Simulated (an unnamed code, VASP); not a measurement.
# Cross-check of Cu2O (Cuprite) between VASP and the unnamed code

One calculation is typed for both programs; each brings its own data sets and cutoff. How far apart do they land?

Main program and level: unnamed code; plane waves, with VASP 6.6.1 beside it; relaxation of cell and atoms at PBEsol and relaxation of cell and atoms at r2SCAN.

The database entry behind the starting cell differs from later determinations by our own check (0.1 to 0.3 % short, probably kX units), so it need not match the best structure at ambient conditions.

## 1. The structure

Symmetry: Pn-3m, No. 224, cubic system. Conventional cell: a = 4.260 Å, b = 4.260 Å, c = 4.260 Å, α = 90.00°, β = 90.00°, γ = 90.00°. Nearest to Cu lie 2 O at 1.84 Å. Nearest to O lie 4 Cu at 1.84 Å. Farther neighbours and most contacts between anions are not listed.

Structure file:

```
Cu O
1.0
     4.26000    0.00000    0.00000
     0.00000    4.26000    0.00000
     0.00000    0.00000    4.26000
Cu O
4 2
Direct
  0.25000 0.25000 0.25000
  0.25000 0.75000 0.75000
  0.75000 0.75000 0.25000
  0.75000 0.25000 0.75000
  0.00000 0.00000 0.00000
  0.50000 0.50000 0.50000
```

## 2. VASP: relaxation of cell and atoms, PBEsol

The relaxed volume is the usual yardstick between codes: its relative difference is about their pressure difference at one cell divided by the bulk modulus.

Lines of VASP's logs that name or quote its potential files are left out.

INCAR

```
SYSTEM = Cu2O
PREC = Accurate
ENCUT = 560
EDIFF = 1E-06
NELM = 100
ISMEAR = -1
SIGMA = 0.05
LREAL = .FALSE.
ALGO = Normal
GGA = PS
NBANDS = 34
LASPH = .TRUE.
LORBIT = 11
LWAVE = .FALSE.
LCHARG = .FALSE.
KPAR = 4
IBRION = 2
NSW = 60
ISIF = 3
EDIFFG = -0.01
```

POSCAR

```
Cu2O
1.0
    4.2600000000      0.0000000000      0.0000000000
    0.0000000000      4.2600000000      0.0000000000
    0.0000000000      0.0000000000      4.2600000000
Cu O
4 2
Direct
    0.2500000000      0.2500000000      0.2500000000
    0.2500000000      0.7500000000      0.7500000000
    0.7500000000      0.7500000000      0.2500000000
    0.7500000000      0.2500000000      0.7500000000
    0.0000000000      0.0000000000      0.0000000000
    0.5000000000      0.5000000000      0.5000000000
```

KPOINTS

```
Automatic mesh
0
Gamma
5 5 5
0 0 0
```

Potentials, in the order of the species: Cu and O (PBE family, release 64).

Command:

```sh
mpirun -np 4 vasp_std
```

Numbers of over 12 decimals in the logs are rounded to 6 here.

Log:

```text
[banner, memory and clock lines left out]
running    4 mpi-ranks, on    1 nodes
 distrk:  each k-point on    1 cores,    4 groups
 distr:  one band on    1 cores,    1 groups

 POSCAR found type information on POSCAR CuO
 POSCAR found :  2 types and       6 ions
|                                                                             |
|               ----> ADVICE to this user running VASP <----                  |
|                                                                             |
|     You enforced a specific xc type in the INCAR file but a different       |
|     [... a line on the potential file left out ...]
|     I HOPE YOU KNOW WHAT YOU ARE DOING!                                     |
|                                                                             |

 LDA part: xc-table for (Slater+PW92), standard interpolation
 POSCAR, INCAR and KPOINTS ok, starting setup
 FFT: planning ... GRIDC
 FFT: planning ... GRID_SOFT
 FFT: planning ... GRID
 WAVECAR not read
 entering main loop
       N       E                     dE             d eps       ncg     rms          rms(c)
DAV:   1     0.539920320355E+03    0.53992E+03   -0.26763E+04   680   0.277E+03
DAV:   2     0.612256671793E+02   -0.47869E+03   -0.46458E+03   680   0.487E+02
DAV:   3    -0.296051746425E+02   -0.90831E+02   -0.87291E+02   968   0.233E+02
DAV:   4    -0.361417916650E+02   -0.65366E+01   -0.64500E+01  1056   0.685E+01
DAV:   5    -0.362357182841E+02   -0.93927E-01   -0.93084E-01   978   0.966E+00    0.193E+01
DAV:   6    -0.339010421371E+02    0.23347E+01   -0.70532E+01   866   0.160E+02    0.135E+01
DAV:   7    -0.298826648427E+02    0.40184E+01   -0.16684E+01   870   0.102E+02    0.328E+00
DAV:   8    -0.299956239619E+02   -0.11296E+00   -0.22204E+00   928   0.979E+00    0.157E+00
DAV:   9    -0.299691359222E+02    0.26488E-01   -0.13996E-01   970   0.496E+00    0.887E-01
DAV:  10    -0.299567905531E+02    0.12345E-01   -0.71194E-02   956   0.495E+00    0.280E-01
DAV:  11    -0.299554367384E+02    0.13538E-02   -0.72900E-03  1070   0.111E+00    0.540E-02
DAV:  12    -0.299554180619E+02    0.18676E-04   -0.74198E-04   864   0.282E-01    0.312E-02
DAV:  13    -0.299554159263E+02    0.21356E-05   -0.21491E-04   912   0.227E-01    0.148E-02
DAV:  14    -0.299554125299E+02    0.33964E-05   -0.21838E-05   884   0.102E-01    0.436E-03
DAV:  15    -0.299554122843E+02    0.24569E-06   -0.74148E-07   426   0.170E-02
   1 F= -.29955412E+02 E0= -.29955337E+02  d E =-.299554E+02
 curvature:   0.00 expect dE= 0.000E+00 dE for cont linesearch  0.000E+00
 trial: gam= 0.00000 g(F)=  0.711E-56 g(S)=  0.330E-01 ort = 0.000E+00 (trialstep = 0.100E+01)
 search vector abs. value=  0.330E-01
 bond charge predicted
       N       E                     dE             d eps       ncg     rms          rms(c)
DAV:   1    -0.308567733750E+02   -0.90136E+00   -0.13560E+01   800   0.601E+01    0.789E+00
DAV:   2    -0.303806057423E+02    0.47617E+00   -0.92296E+00   796   0.576E+01    0.382E+00
DAV:   3    -0.299844571553E+02    0.39615E+00   -0.18157E+00   778   0.306E+01    0.111E+00
DAV:   4    -0.299724620608E+02    0.11995E-01   -0.61961E-02  1004   0.237E+00    0.675E-01
DAV:   5    -0.299687346825E+02    0.37274E-02   -0.38617E-02  1128   0.351E+00    0.470E-01
DAV:   6    -0.299641583054E+02    0.45764E-02   -0.15206E-02  1050   0.189E+00    0.102E-01
DAV:   7    -0.299641794804E+02   -0.21175E-04   -0.22383E-03   936   0.310E-01    0.226E-02
DAV:   8    -0.299641784514E+02    0.10291E-05   -0.10815E-04   970   0.729E-02    0.128E-02
DAV:   9    -0.299641750334E+02    0.34180E-05   -0.11526E-05   784   0.382E-02    0.280E-03
DAV:  10    -0.299641750947E+02   -0.61373E-07   -0.18396E-06   500   0.110E-02
   2 F= -.29964175E+02 E0= -.29964133E+02  d E =-.876281E-02
 trial-energy change:   -0.008763  1 .order   -0.009052   -0.033008    0.014904
 step:   0.6811(harm=  0.6889)  dis= 0.00000  next Energy=   -29.966561 (dE=-0.111E-01)
 bond charge predicted
       N       E                     dE             d eps       ncg     rms          rms(c)
DAV:   1    -0.300547884776E+02   -0.90613E-01   -0.13984E+00   788   0.200E+01    0.241E+00
DAV:   2    -0.299993268224E+02    0.55462E-01   -0.82458E-01   798   0.171E+01    0.106E+00
DAV:   3    -0.299695289779E+02    0.29798E-01   -0.15651E-01   834   0.856E+00    0.407E-01
DAV:   4    -0.299675479435E+02    0.19810E-02   -0.32991E-03   978   0.102E+00    0.214E-01
DAV:   5    -0.299667852099E+02    0.76273E-03   -0.16509E-03  1168   0.794E-01    0.801E-02
DAV:   6    -0.299666607694E+02    0.12444E-03   -0.58139E-04  1034   0.301E-01    0.141E-02
DAV:   7    -0.299666647511E+02   -0.39817E-05   -0.57590E-05   788   0.494E-02    0.637E-03
DAV:   8    -0.299666656295E+02   -0.87838E-06   -0.19018E-06   500   0.159E-02
   3 F= -.29966666E+02 E0= -.29966615E+02  d E =-.112533E-01
 curvature:  -0.34 expect dE=-0.242E-05 dE for cont linesearch -0.242E-05
 trial: gam= 0.00000 g(F)=  0.205E-55 g(S)=  0.702E-05 ort =-0.482E-03 (trialstep = 0.936E+00)
 search vector abs. value=  0.702E-05
 reached required accuracy - stopping structural energy minimisation
```

Parts of OUTCAR (step 2):

```text
ion  position               nearest neighbor table
   1  0.250  0.250  0.250-   5 1.84   6 1.84
   2  0.250  0.750  0.750-   5 1.84   6 1.84
   3  0.750  0.750  0.250-   5 1.84   6 1.84
   4  0.750  0.250  0.750-   5 1.84   6 1.84
   5  0.000  0.000  0.000-   1 1.84   2 1.84   3 1.84   4 1.84
   6  0.500  0.500  0.500-   1 1.84   2 1.84   3 1.84   4 1.84

  LATTYP: Found a simple cubic cell.
 ALAT       =     4.2600000000

 Subroutine GETGRP returns: Found 48 space group operations
 (whereof 24 operations were pure point group operations)

The static configuration has the point symmetry T_d .
 The point group associated with its full space group is O_h .

 Found     10 irreducible k-points:

   k-points           NKPTS =     10   k-points in BZ     NKDIM =     10   number of bands    NBANDS=     34

   dimension x,y,z NGX =    36 NGY =   36 NGZ =   36
   dimension x,y,z NGXF=    72 NGYF=   72 NGZF=   72

   ENCUT  =  560.0 eV  41.16 Ry    6.42 a.u.   8.22  8.22  8.22*2*pi/ulx,y,z

   NELECT =      56.0000    total number of electrons

 k-points in reciprocal lattice and weights: Automatic mesh
   0.00000000  0.00000000  0.00000000       0.008
   0.20000000  0.00000000  0.00000000       0.048
   0.40000000  0.00000000  0.00000000       0.048
   0.20000000  0.20000000  0.00000000       0.096
   0.40000000  0.20000000  0.00000000       0.192
   0.40000000  0.40000000  0.00000000       0.096
   0.20000000  0.20000000  0.20000000       0.064
   0.40000000  0.20000000  0.20000000       0.192
   0.40000000  0.40000000  0.20000000       0.192
   0.40000000  0.40000000  0.40000000       0.064

 average (electrostatic) potential at core
       1 -65.7631       2 -65.7631       3 -65.7631       4 -65.7631       5 -71.8850
       6 -71.8850

 E-fermi :   5.1414

 k-point     1 :       0.0000    0.0000    0.0000
  band No.  band energies     occupation
    ...
     24       3.2149      2.00000
     25       3.2149      2.00000
     26       4.8273      1.99627
     27       4.8273      1.99627
     28       4.8273      1.99627
     29       5.3763      0.01805
     30       5.9407      0.00000
     31       5.9407      0.00000
     32      12.8462      0.00000
     33      12.8462      0.00000
    ...

 k-point     2 :       0.2000    0.0000    0.0000
  band No.  band energies     occupation
    ...
     24       3.1912      2.00000
     25       3.1912      2.00000
     26       3.6959      2.00000
     27       4.7260      1.99951
     28       4.7260      1.99951
     29       5.7234      0.00002
     30       6.5726      0.00000
     31       7.1400      0.00000
     32      12.2674      0.00000
     33      12.4082      0.00000
    ...

 k-point     3 :       0.4000    0.0000    0.0000
  band No.  band energies     occupation
    ...
     24       3.1019      2.00000
     25       3.5079      2.00000
     26       3.5079      2.00000
     27       4.4802      2.00000
     28       4.4802      2.00000
     29       6.6127      0.00000
     30       7.4900      0.00000
     31       8.0590      0.00000
     32      10.0566      0.00000
     33      12.3637      0.00000
    ...

  Total        0.0170652      0.0170652      0.0170652     -0.0000000      0.0000000      0.0000000
  in kB        0.3605503      0.3605503      0.3605503     -0.0000000      0.0000000      0.0000000
  external PRESSURE =       0.3605503 kB  Pullay stress =       0.0000000 kB

  energy-cutoff  :      560.00
  volume of cell :       75.83
      direct lattice vectors                 reciprocal lattice vectors
     4.232711160  0.000000000 -0.000000000     0.236255195 -0.000000000 -0.000000000
     0.000000000  4.232711160  0.000000000    -0.000000000  0.236255195 -0.000000000
     0.000000000  0.000000000  4.232711160     0.000000000 -0.000000000  0.236255195

 POSITION                                       TOTAL-FORCE (eV/Angst)
 -----------------------------------------------------------------------------------
      1.05818      1.05818      1.05818         0.000000     -0.000000     -0.000000
      1.05818      3.17453      3.17453        -0.000000     -0.000000      0.000000
      3.17453      3.17453      1.05818        -0.000000      0.000000      0.000000
      3.17453      1.05818      3.17453         0.000000      0.000000     -0.000000
      0.00000      0.00000      0.00000        -0.000000      0.000000      0.000000
      2.11636      2.11636      2.11636        -0.000000      0.000000      0.000000
 -----------------------------------------------------------------------------------
    total drift:                                0.000000      0.000000      0.000000

  FREE ENERGIE OF THE ION-ELECTRON SYSTEM (eV)
  ---------------------------------------------------
  free  energy   TOTEN  =       -29.9666656295 eV

  energy  without entropy=      -29.9665644854  energy(sigma->0) =      -29.96661506

 reached required accuracy - stopping structural energy minimisation

 total charge
# of ion       s       p       d       tot
------------------------------------------
    1        0.435   0.344   9.223  10.003
    2        0.435   0.344   9.223  10.003
    3        0.435   0.344   9.223  10.003
    4        0.435   0.344   9.223  10.003
    5        1.536   3.478   0.000   5.014
    6        1.536   3.478   0.000   5.014
--------------------------------------------------
tot          4.813   8.333  36.894  50.039

[... 3 further parts left out ...]
```

CONTCAR:

```
Cu2O
   1.00000000000000
     4.2327111601925553    0.0000000000000000   -0.0000000000000000
     0.0000000000000000    4.2327111601925553    0.0000000000000000
     0.0000000000000000    0.0000000000000000    4.2327111601925553
  Cu              O
     4     2
Direct
     0.2500000000000000    0.2500000000000000    0.2500000000000000
     0.2500000000000000    0.7500000000000000    0.7500000000000000
     0.7500000000000000    0.7500000000000000    0.2500000000000000
     0.7500000000000000    0.2500000000000000    0.7500000000000000
     0.0000000000000000    0.0000000000000000    0.0000000000000000
     0.5000000000000000    0.5000000000000000    0.5000000000000000
```

This run has no spin polarisation, so a moment on Cu, if there is one, isn't seen.

[end of part 1 of 2]

[Lines on the potential files, build, host, timing and source positions are cut from VASP's logs without a mark.]

[Logs are printed without paths, hosts, clocks, repeated set-up lines and the standing remarks that a program may print on its own settings, such as how far it seeks lower states.]

[Hosts, paths, dates, database ids (printed as entryN), source tags and the programs' standing remarks are cut or masked in the printed files.]
